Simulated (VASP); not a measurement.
# Ga2Cu (P4/mmm) in VASP: a series of runs, part 2 of 4

VASP 6.6.1.

## Step 3: Electric field gradients, PBEsol (15.43 Å³/atom)

This run uses another cell than the first one, of 15.43 Å³/atom.

Input file INCAR:

```
PREC = Accurate
ENCUT = 520
EDIFF = 1E-8
ISMEAR = -1
SIGMA = 0.08
LREAL = F
LASPH = T
NELM = 60
ALGO = Normal
ISIF = 2
LWAVE = F
LCHARG = F
GGA = PS
LEFG = T
NBANDS = 26
```

Input file KPOINTS:

```
regular mesh
0
Gamma
  14 14 7
```

Input file POSCAR:

```
Ga2Cu
1.0
    2.8205350464      0.0000000000      0.0000000000
    0.0000000000      2.8205350464      0.0000000000
    0.0000000000      0.0000000000      5.8194714260
Ga Cu
2 1
Direct
    0.5000000000      0.5000000000      0.2950000000
    0.5000000000      0.5000000000      0.7050000000
    0.0000000000      0.0000000000      0.0000000000
```

Potentials or basis: VASP PAW PBE potentials, release 64 (Ga_d, Cu).

Run with:

```sh
cat potpaw_PBE.64/Ga_d/POTCAR potpaw_PBE.64/Cu/POTCAR > POTCAR
mpirun -np 1 vasp_std > vasp.out
```

OUTCAR:

```text
PREC = Accurate
   ENCUT = 520
   EDIFF = 1E-8
   ISMEAR = -1
   LREAL = F
   LASPH = T
   NELM = 60
   ISIF = 2
   GGA = PS

 ion  position               nearest neighbor table
   1  0.500  0.500  0.295-   2 2.39   3 2.63   3 2.63   3 2.63   3 2.63
   2  0.500  0.500  0.705-   1 2.39   3 2.63   3 2.63   3 2.63   3 2.63
   3  0.000  0.000  0.000-   1 2.63   2 2.63   1 2.63   2 2.63   1 2.63   2 2.63   1 2.63   2 2.63

  LATTYP: Found a simple tetragonal cell.
 ALAT       =     2.8205350464
 C/A-ratio  =     2.0632508833

  Lattice vectors:

 A1 = (   2.8205350464,   0.0000000000,   0.0000000000)
 A2 = (   0.0000000000,   2.8205350464,   0.0000000000)
 A3 = (   0.0000000000,   0.0000000000,   5.8194714260)

Analysis of symmetry for initial positions (statically):
=====================================================================
 Subroutine PRICEL returns:
 Original cell was already a primitive cell.

 Routine SETGRP: Setting up the symmetry group for a
 simple tetragonal supercell.

 Subroutine GETGRP returns: Found 16 space group operations
 (whereof 16 operations were pure point group operations)
 out of a pool of 16 trial point group operations.

The static configuration has the point symmetry D_4h.

Analysis of symmetry for dynamics (positions and initial velocities):
=====================================================================
 Subroutine PRICEL returns:
 Original cell was already a primitive cell.

 Routine SETGRP: Setting up the symmetry group for a
 simple tetragonal supercell.

 Subroutine GETGRP returns: Found 16 space group operations
 (whereof 16 operations were pure point group operations)
 out of a pool of 16 trial point group operations.
[... 157 lines left out ...]

 k-point     1 :       0.0000    0.0000    0.0000
  band No.  band energies     occupation
      1      -8.6991      2.00000
      2      -8.6123      2.00000
      3      -8.5532      2.00000
      4      -8.3549      2.00000
      5      -8.3549      2.00000
      6      -8.2396      2.00000
[... 685 lines left out ...]
     25      16.3103      0.00000
     26      16.6647      0.00000

 [... further k-points ...]
[... 5 lines left out ...]
  --------------------------------------------------------------------------------------
  -------------------------------------------------------------------------------------
  Total       -1.1044078     -1.1044078     -0.0037544      0.0000000      0.0000000     -0.0000000
  in kB      -38.2202481    -38.2202481     -0.1299279      0.0000000      0.0000000     -0.0000000
  external PRESSURE =     -25.5234747 kB  Pullay stress =       0.0000000 kB

 VOLUME and BASIS-vectors are now :
 -----------------------------------------------------------------------------
  energy-cutoff  :      520.00
  volume of cell :       46.30
      direct lattice vectors                 reciprocal lattice vectors
     2.820535046  0.000000000  0.000000000     0.354542661  0.000000000  0.000000000
     0.000000000  2.820535046  0.000000000     0.000000000  0.354542661  0.000000000
     0.000000000  0.000000000  5.819471426     0.000000000  0.000000000  0.171836912

 POSITION                                       TOTAL-FORCE (eV/Angst)
 -----------------------------------------------------------------------------------
      1.41027      1.41027      1.71674         0.000000      0.000000     -1.031691
      1.41027      1.41027      4.10273         0.000000     -0.000000      1.031691
      0.00000      0.00000      0.00000         0.000000      0.000000      0.000000
 -----------------------------------------------------------------------------------
    total drift:                                0.000000     -0.000000      0.000000

  FREE ENERGIE OF THE ION-ELECTRON SYSTEM (eV)
  ---------------------------------------------------
  free  energy   TOTEN  =       -11.2535103712 eV

  energy  without entropy=      -11.2354898719  energy(sigma->0) =      -11.24450012

 Electric field gradients (V/A^2)
---------------------------------------------------------------------
 ion       V_xx      V_yy      V_zz      V_xy      V_xz      V_yz
---------------------------------------------------------------------
   1      28.492    28.492   -56.984     0.000     0.000     0.000
   2      28.492    28.492   -56.984    -0.000     0.000     0.000
   3      -1.475    -1.475     2.950     0.000     0.000     0.000
---------------------------------------------------------------------

 Electric field gradients after diagonalization (V/A^2)
 (convention: |V_zz| > |V_xx| > |V_yy|)
----------------------------------------------------------------------
 ion       V_xx      V_yy      V_zz     asymmetry (V_yy - V_xx)/ V_zz
----------------------------------------------------------------------
   1      28.492    28.492   -56.984       0.000
   2      28.492    28.492   -56.984       0.000
   3      -1.475    -1.475     2.950       0.000
----------------------------------------------------------------------

           NMR quadrupolar parameters

 Cq : quadrupolar parameter    Cq=e*Q*V_zz/h
 eta: asymmetry parameters     (V_yy - V_xx)/ V_zz
 Q  : nuclear electric quadrupole moment in mb (millibarn)
----------------------------------------------------------------------
 ion       Cq(MHz)       eta       Q (mb)
----------------------------------------------------------------------
   1      -0.138       0.000       1.000
   2      -0.138       0.000       1.000
   3       0.007       0.000       1.000
----------------------------------------------------------------------
```

OSZICAR:

```text
N       E                     dE             d eps       ncg     rms          rms(c)
DAV:   1     0.233799256515E+03    0.23380E+03   -0.17663E+04  8074   0.269E+03
DAV:   2     0.107998192442E+02   -0.22300E+03   -0.21503E+03  7626   0.444E+02
DAV:   3    -0.127428846516E+02   -0.23543E+02   -0.23152E+02  8636   0.136E+02
DAV:   4    -0.132179955333E+02   -0.47511E+00   -0.47368E+00  9248   0.211E+01
DAV:   5    -0.132311181627E+02   -0.13123E-01   -0.13120E-01  9784   0.358E+00    0.129E+01
DAV:   6    -0.150952451382E+02   -0.18641E+01   -0.37385E+01  9562   0.118E+02    0.112E+01
DAV:   7    -0.113943046419E+02    0.37009E+01   -0.95028E+00 10336   0.634E+01    0.264E+00
DAV:   8    -0.113427811613E+02    0.51523E-01   -0.21827E+00 10920   0.261E+01    0.254E+00
DAV:   9    -0.112523398025E+02    0.90441E-01   -0.49035E-01 10006   0.124E+01    0.164E-01
DAV:  10    -0.112535814411E+02   -0.12416E-02   -0.21293E-02 10060   0.164E+00    0.770E-02
DAV:  11    -0.112535096980E+02    0.71743E-04   -0.63749E-04 11358   0.358E-01    0.207E-02
DAV:  12    -0.112535101909E+02   -0.49293E-06   -0.40503E-05 10908   0.761E-02    0.394E-03
DAV:  13    -0.112535105466E+02   -0.35572E-06   -0.27245E-06  8620   0.157E-02    0.161E-03
DAV:  14    -0.112535104362E+02    0.11044E-06   -0.33592E-07 10614   0.859E-03    0.120E-03
DAV:  15    -0.112535103988E+02    0.37343E-07   -0.11737E-07  8958   0.626E-03    0.231E-04
DAV:  16    -0.112535103774E+02    0.21444E-07   -0.94213E-09  4962   0.769E-04    0.225E-04
DAV:  17    -0.112535103712E+02    0.61382E-08   -0.50583E-09  4276   0.150E-03
   1 F= -.11253510E+02 E0= -.11244500E+02  d E =-.180205E-01
```

stdout:

```text
POSCAR found type information on POSCAR GaCu
 POSCAR found :  2 types and       3 ions
 scaLAPACK will be used
 -----------------------------------------------------------------------------
|                                                                             |
|                                                                             |
|     You enforced a specific xc type in the INCAR file but a different       |
|     I HOPE YOU KNOW WHAT YOU ARE DOING!                                     |
|                                                                             |
 -----------------------------------------------------------------------------

 LDA part: xc-table for (Slater+PW92), standard interpolation
 POSCAR, INCAR and KPOINTS ok, starting setup
 FFT: planning ... GRIDC
 FFT: planning ... GRID_SOFT
 FFT: planning ... GRID
 WAVECAR not read
 entering main loop
ion   1

ion   2

ion   3
```

Wall time 5.2 min (1 thread of Intel Xeon 8259CL, shared host); peak memory 0.29 GiB.

What came out:

```yaml
Free_energy: -11.2535 eV
Pressure: -2.6 GPa
Largest_force: 1.032 eV/Å
Band_gap_on_the_k_mesh: zero (an odd number of electrons rules out a gap without spin polarisation)
Largest_electric_field_gradient_by_atom: Ga -57.0; Cu +3.0 V/Å²
```

Forces in eV/Å, atoms in the order of the input:
```
Ga   0.000  0.000 -1.032
Ga   0.000  0.000  1.032
Cu   0.000  0.000  0.000
```

Levels at points of the mesh, in eV from the Fermi level:
```csv
k point,band 16,band 17,band 18,band 19,band 20,band 21
"(0.00, 0.00, 0.00)",-3.27,-3.27,-2.93,6.34,6.63,6.63
"(0.50, 0.00, 0.00)",-3.16,-2.43,-2.36,-2.16,-0.80,1.83
"(0.50, 0.50, 0.00)",-2.10,-2.10,-2.06,1.41,2.40,2.58
```

Electric field gradients, principal values (V/Å²):
```csv
atom,least,middle,greatest (by size)
1 Ga,28.492,28.492,-56.984
2 Ga,28.492,28.492,-56.984
3 Cu,-1.475,-1.475,2.950
```

Caveat: without QUAD_EFG the Cq values of the log hold for a quadrupole moment of 1 mb, not for the nuclei; the PAW data sets were made with another functional, which shifts forces and pressure a little.

(Continued in part 3 of 4.)
